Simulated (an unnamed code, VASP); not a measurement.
# HfO2 in two plane-wave programs, part 2 of 3

Wanted: the spread between two codes on one cell, functional and k mesh. The cell is taken from a series of runs on this material, whose earlier steps may have relaxed, scaled, displaced or heated it; both programs get it as it stands.

VASP 6.6.1 and the unnamed code.

So far: Set-up; the unnamed code: zone-centre phonons, LDA.

## (3) VASP: zone-centre phonons, LDA

Level of this step: LDA; plane waves and PAW (O, Hf_pv) (VASP).

The same cell, functional (in two slightly different forms) and mesh now go to VASP, with its own data sets.

Lines of VASP's logs that name or quote its potential files are left out.

Input file INCAR:

```
SYSTEM = HfO2
PREC = Accurate
ENCUT = 600
EDIFF = 1E-08
NELM = 120
ISMEAR = 0
SIGMA = 0.01
LREAL = .FALSE.
ALGO = Normal
GGA = CA
NBANDS = 17
LASPH = .TRUE.
LORBIT = 11
LWAVE = .FALSE.
LCHARG = .FALSE.
ISIF = 2
IBRION = 8
LEPSILON = .TRUE.
GGA_COMPAT = .FALSE.
EFERMI = MIDGAP
KPAR = 2
```

Input file POSCAR:

```
HfO2
1.0
    0.0000000000      2.5258749123      2.4913051218
    2.5258749123      0.0000000000      2.4913051218
    2.5258749123      2.5258749123      0.0000000000
O Hf
2 1
Direct
    0.2500000000      0.2500000000      0.2500000000
    0.7500000000      0.7500000000      0.7500000000
    0.0000000000      0.0000000000      0.0000000000
```

Input file KPOINTS:

```
Automatic mesh
0
Gamma
8 8 8
0 0 0
```

PAW data sets: O and Hf_pv (LDA family, release 64).

Started as:

```console
mpirun -np 2 vasp_std
```

Output:

```text
[banner, memory and clock lines left out]
running    2 mpi-ranks, on    1 nodes
 distrk:  each k-point on    1 cores,    2 groups
 distr:  one band on    1 cores,    1 groups

 POSCAR found type information on POSCAR O Hf
 POSCAR found :  2 types and       3 ions
 LDA part: xc-table for (Slater(with rela. corr.)+CA(PZ))
 , standard interpolation
 POSCAR, INCAR and KPOINTS ok, starting setup
 FFT: planning ... GRIDC
 FFT: planning ... GRID_SOFT
 FFT: planning ... GRID
 WAVECAR not read
 entering main loop
       N       E                     dE             d eps       ncg     rms          rms(c)
DAV:   1     0.973936260451E+02    0.97394E+02   -0.13994E+04  2006   0.144E+03
DAV:   2    -0.347071701418E+02   -0.13210E+03   -0.12819E+03  2723   0.311E+02
DAV:   3    -0.386458197337E+02   -0.39386E+01   -0.39276E+01  2296   0.485E+01
DAV:   4    -0.386689638253E+02   -0.23144E-01   -0.23139E-01  2670   0.411E+00
DAV:   5    -0.386691095427E+02   -0.14572E-03   -0.14571E-03  2379   0.299E-01    0.521E+01
DAV:   6    -0.332786187238E+02    0.53905E+01   -0.22523E+01  2067   0.338E+01    0.447E+01
DAV:   7    -0.331196462077E+02    0.15897E+00   -0.74018E-01  2267   0.733E+00    0.301E+01
DAV:   8    -0.330687231884E+02    0.50923E-01   -0.24840E-01  2050   0.463E+00    0.832E+00
DAV:   9    -0.330512631200E+02    0.17460E-01   -0.46772E-02  2090   0.191E+00    0.248E+00
DAV:  10    -0.330509513356E+02    0.31178E-03   -0.23058E-03  2458   0.369E-01    0.681E-02
DAV:  11    -0.330509407826E+02    0.10553E-04   -0.12784E-04  2362   0.909E-02    0.666E-02
DAV:  12    -0.330509414433E+02   -0.66073E-06   -0.70448E-06  2531   0.207E-02    0.223E-02
DAV:  13    -0.330509414912E+02   -0.47857E-07   -0.18387E-07  2499   0.390E-03    0.329E-03
DAV:  14    -0.330509414938E+02   -0.25830E-08   -0.39181E-09  1582   0.619E-04
   1 F= -.33050941E+02 E0= -.33050941E+02  d E =0.000000E+00
 Linear response reoptimize wavefunctions to high precision
DAV:   1    -0.330509414940E+02   -0.25534E-09   -0.10026E-09  1689   0.296E-04
DAV:   2    -0.330509414940E+02   -0.14097E-10   -0.11024E-10  1129   0.875E-05
 Linear response G [H, r] |phi>, progress :
  Direction:   1
       N       E                     dE             d eps       ncg     rms
RMM:   1    -0.910003800181E+02   -0.91000E+02    0.71957E+02  2939   0.187E+02
RMM:   2    -0.898682968162E+02    0.11321E+01   -0.18490E+01  3218   0.291E+01
RMM:   3    -0.898961801537E+02   -0.27883E-01   -0.89235E-01  3995   0.396E+00
RMM:   4    -0.899035177129E+02   -0.73376E-02   -0.66978E-02  4100   0.869E-01
RMM:   5    -0.899042551861E+02   -0.73747E-03   -0.43947E-03  4141   0.194E-01
RMM:   6    -0.899042965627E+02   -0.41377E-04   -0.79570E-04  4160   0.499E-02
RMM:   7    -0.899042991150E+02   -0.25522E-05   -0.32818E-05  4150   0.150E-02
RMM:   8    -0.899042987368E+02    0.37818E-06    0.13313E-04  3849   0.603E-03
RMM:   9    -0.899042978071E+02    0.92963E-06    0.11578E-05  3672   0.409E-03
RMM:  10    -0.899042980020E+02   -0.19484E-06   -0.26477E-04  3510   0.355E-03
RMM:  11    -0.899042980385E+02   -0.36470E-07   -0.42291E-04  3129   0.337E-03
RMM:  12    -0.899042981618E+02   -0.12337E-06   -0.56364E-04  2896   0.331E-03
RMM:  13    -0.899042980301E+02    0.13172E-06   -0.47131E-04  2748   0.329E-03
 Linear response G [H, r] |phi>, progress :
  Direction:   2
       N       E                     dE             d eps       ncg     rms
RMM:   1    -0.882900030181E+02   -0.88290E+02    0.69518E+02  2975   0.184E+02
RMM:   2    -0.883054727978E+02   -0.15470E-01   -0.16713E+01  3221   0.277E+01
RMM:   3    -0.883297179236E+02   -0.24245E-01   -0.75049E-01  3978   0.373E+00
RMM:   4    -0.883333877658E+02   -0.36698E-02   -0.47465E-02  4061   0.797E-01
RMM:   5    -0.883339213892E+02   -0.53362E-03   -0.46759E-03  4139   0.195E-01
RMM:   6    -0.883339671633E+02   -0.45774E-04   -0.44714E-04  4122   0.486E-02
RMM:   7    -0.883339691222E+02   -0.19589E-05    0.10963E-04  4118   0.135E-02
RMM:   8    -0.883339696576E+02   -0.53540E-06    0.42395E-05  3809   0.496E-03
RMM:   9    -0.883339696634E+02   -0.58168E-08    0.26114E-04  3612   0.285E-03
RMM:  10    -0.883339691045E+02    0.55891E-06   -0.41785E-05  3458   0.224E-03
RMM:  11    -0.883339700098E+02   -0.90530E-06   -0.51159E-04  3137   0.210E-03
RMM:  12    -0.883339703558E+02   -0.34599E-06   -0.22254E-04  2884   0.205E-03
RMM:  13    -0.883339702392E+02    0.11662E-06   -0.37076E-04  2743   0.202E-03
RMM:  14    -0.883339701018E+02    0.13734E-06   -0.32763E-04  2698   0.203E-03
 Linear response G [H, r] |phi>, progress :
  Direction:   3
       N       E                     dE             d eps       ncg     rms
RMM:   1    -0.897097916302E+02   -0.89710E+02    0.70086E+02  2972   0.185E+02
RMM:   2    -0.891344741035E+02    0.57532E+00   -0.17595E+01  3191   0.283E+01
RMM:   3    -0.891615786168E+02   -0.27105E-01   -0.84099E-01  3944   0.387E+00
RMM:   4    -0.891678992926E+02   -0.63207E-02   -0.57556E-02  3983   0.841E-01
[...]
dielectric tensor                  component  1 :     5.383     0.037    -0.016
 Linear response to external field, progress :
  Direction:   2
       N       E                     dE             d eps       ncg     rms          rms(c)
RMM:   1    -0.395721635981E+00   -0.39572E+00   -0.16581E+00  6691   0.386E+00
[...]
RMM:   6    -0.361130257928E+00    0.34278E-04   -0.18543E-06  9275   0.609E-03    0.261E-02
RMM:   7    -0.361127162940E+00    0.30950E-05   -0.33638E-07  9237   0.160E-03    0.154E-02
RMM:   8    -0.361120940399E+00    0.62225E-05   -0.32964E-07  8699   0.225E-03    0.104E-02
RMM:   9    -0.361124144766E+00   -0.32044E-05   -0.24023E-07  9370   0.521E-04    0.354E-03
RMM:  10    -0.361124613797E+00   -0.46903E-06   -0.20271E-07 10073   0.198E-04    0.315E-04
RMM:  11    -0.361124596393E+00    0.17405E-07   -0.22070E-07  9830   0.152E-04    0.797E-04
RMM:  12    -0.361124550983E+00    0.45410E-07   -0.20876E-07 10303   0.128E-04    0.169E-04
RMM:  13    -0.361124547913E+00    0.30703E-08   -0.21909E-07 10029   0.120E-04    0.228E-06
RMM:  14    -0.361124548940E+00   -0.10271E-08   -0.19657E-07  9273   0.117E-04    0.191E-05
RMM:  15    -0.361124549000E+00   -0.59865E-10   -0.20581E-07  6959   0.117E-04    0.573E-06
RMM:  16    -0.361124548640E+00    0.35994E-09   -0.21245E-07  6564   0.117E-04    0.115E-06
RMM:  17    -0.361124548529E+00    0.11042E-09   -0.21095E-07  6573   0.117E-04    0.179E-06
RMM:  18    -0.361124548324E+00    0.20537E-09   -0.20904E-07  6539   0.117E-04    0.411E-08
 first order change of Fermi-energy  -0.12418E-03
 force on displaced ion       1 direction 1 : -10.895  -0.000   0.000
 Born effective charge ion    1 direction 1 :  -2.788   0.000   0.000
 Linear response progress:
  Degree of freedom:   2/  4
       N       E                     dE             d eps       ncg     rms          rms(c)
RMM:   1    -0.369839257807E+00   -0.36984E+00    0.22256E-01  6915   0.376E+00
RMM:   2    -0.358153067922E+00    0.11686E-01   -0.10970E-02  5005   0.684E-01    0.714E-01
RMM:   3    -0.359412965942E+00   -0.12599E-02   -0.89857E-04  4702   0.185E-01    0.429E-01
RMM:   4    -0.361512365322E+00   -0.20994E-02   -0.76070E-04  4764   0.178E-01    0.457E-02
RMM:   5    -0.361259167403E+00    0.25320E-03   -0.36197E-05  5437   0.358E-02    0.262E-02
RMM:   6    -0.361229453050E+00    0.29714E-04   -0.15774E-06  5817   0.600E-03    0.253E-02
RMM:   7    -0.361226401400E+00    0.30517E-05   -0.10427E-07  5774   0.143E-03    0.176E-02
RMM:   8    -0.361220127909E+00    0.62735E-05   -0.12052E-07  5340   0.245E-03    0.128E-02
RMM:   9    -0.361223839092E+00   -0.37112E-05   -0.26831E-08  5786   0.536E-04    0.461E-03
RMM:  10    -0.361224488092E+00   -0.64900E-06   -0.29649E-08  6159   0.163E-04    0.101E-03
RMM:  11    -0.361224657987E+00   -0.16989E-06    0.88907E-10  5888   0.113E-04    0.878E-04
RMM:  12    -0.361224580334E+00    0.77652E-07    0.14840E-08  6398   0.775E-05    0.240E-04
RMM:  13    -0.361224561367E+00    0.18967E-07   -0.32345E-08  6190   0.691E-05    0.142E-05
RMM:  14    -0.361224558011E+00    0.33568E-08   -0.26364E-08  5882   0.661E-05    0.260E-05
 first order change of Fermi-energy   0.18034E-03
 force on displaced ion       1 direction 3 :   0.000   0.000 -11.761
 Born effective charge ion    1 direction 3 :   0.000   0.000  -2.741
 Linear response progress:
  Degree of freedom:   3/  4
       N       E                     dE             d eps       ncg     rms          rms(c)
RMM:   1    -0.230462211621E+00   -0.23046E+00    0.22111E+00  3966   0.952E+00
RMM:   2    -0.223193890475E+00    0.72683E-02   -0.27808E-02  4861   0.113E+00    0.846E-01
RMM:   3    -0.222394690272E+00    0.79920E-03   -0.10090E-03  5905   0.151E-01    0.440E-01
RMM:   4    -0.221788724019E+00    0.60597E-03   -0.11451E-04  6433   0.599E-02    0.206E-01
RMM:   5    -0.221440298339E+00    0.34843E-03   -0.20642E-05  6603   0.280E-02    0.204E-02
RMM:   6    -0.221458325977E+00   -0.18028E-04   -0.26072E-06  6410   0.920E-03    0.165E-02
RMM:   7    -0.221463199302E+00   -0.48733E-05   -0.41845E-07  7130   0.232E-03    0.121E-02
RMM:   8    -0.221462068744E+00    0.11306E-05   -0.32208E-06  6798   0.898E-04    0.916E-04
RMM:   9    -0.221461722918E+00    0.34583E-06   -0.30535E-06  7359   0.365E-04    0.281E-05
RMM:  10    -0.221462011901E+00   -0.28898E-06   -0.19780E-06  6917   0.198E-04    0.313E-05
RMM:  11    -0.221462064040E+00   -0.52139E-07   -0.90187E-07  7299   0.142E-04    0.945E-05
RMM:  12    -0.221462066413E+00   -0.23732E-08   -0.44658E-07  7250   0.116E-04    0.646E-05
RMM:  13    -0.221462079280E+00   -0.12867E-07   -0.20399E-07  6534   0.106E-04    0.253E-05
RMM:  14    -0.221462079505E+00   -0.22444E-09   -0.10382E-07  5915   0.998E-05    0.154E-05
RMM:  15    -0.221462084832E+00   -0.53272E-08   -0.19674E-08  5666   0.973E-05    0.415E-06
 first order change of Fermi-energy   0.25465E-03
 force on displaced ion       3 direction 1 :  -5.173   0.000   0.000
 Born effective charge ion    3 direction 1 :   5.575   0.000   0.000
 Linear response progress:
  Degree of freedom:   4/  4
       N       E                     dE             d eps       ncg     rms          rms(c)
RMM:   1    -0.230418786013E+00   -0.23042E+00    0.21974E+00  2503   0.943E+00
RMM:   2    -0.223371893924E+00    0.70469E-02   -0.27874E-02  3025   0.113E+00    0.819E-01
RMM:   3    -0.222586093282E+00    0.78580E-03   -0.98656E-04  3586   0.149E-01    0.425E-01
RMM:   4    -0.221988758392E+00    0.59733E-03   -0.11297E-04  3909   0.587E-02    0.200E-01
RMM:   5    -0.221641707838E+00    0.34705E-03   -0.20308E-05  4023   0.280E-02    0.201E-02
RMM:   6    -0.221657942577E+00   -0.16235E-04   -0.24991E-06  3907   0.896E-03    0.162E-02
RMM:   7    -0.221662861053E+00   -0.49185E-05   -0.49469E-07  4314   0.219E-03    0.121E-02
RMM:   8    -0.221661957688E+00    0.90336E-06   -0.38361E-06  4058   0.847E-04    0.109E-03
RMM:   9    -0.221661597450E+00    0.36024E-06   -0.31690E-06  4463   0.357E-04    0.163E-04
RMM:  10    -0.221661911237E+00   -0.31379E-06   -0.22513E-06  4176   0.193E-04    0.554E-05
RMM:  11    -0.221661966735E+00   -0.55499E-07   -0.10709E-06  4373   0.136E-04    0.102E-04
RMM:  12    -0.221661970438E+00   -0.37022E-08   -0.58785E-07  4368   0.112E-04    0.440E-05
RMM:  13    -0.221661980989E+00   -0.10551E-07   -0.31181E-07  3765   0.102E-04    0.195E-05
RMM:  14    -0.221661985938E+00   -0.49490E-08   -0.15808E-07  3452   0.971E-05    0.760E-06
RMM:  15    -0.221661988472E+00   -0.25345E-08   -0.78061E-08  3220   0.949E-05    0.533E-06
 first order change of Fermi-energy  -0.30426E-03
 force on displaced ion       3 direction 3 :   0.000   0.000  -5.311
 Born effective charge ion    3 direction 3 :   0.000   0.000   5.482
 Born effective charges drift removed
 Linear response finished
```

(Part 2 of 3 ends here.)

[Lines on the potential files, build, host, timing and source positions are cut from VASP's logs without a mark.]

[Logs are printed without paths, hosts, clocks, repeated set-up lines and the standing remarks that a program may print on its own settings, such as how far it seeks lower states.]

[Hosts, paths, dates, database ids (printed as entryN), source tags and the programs' standing remarks are cut or masked in the printed files.]

[VASP runs that did not converge can be left out without a line of their own.]
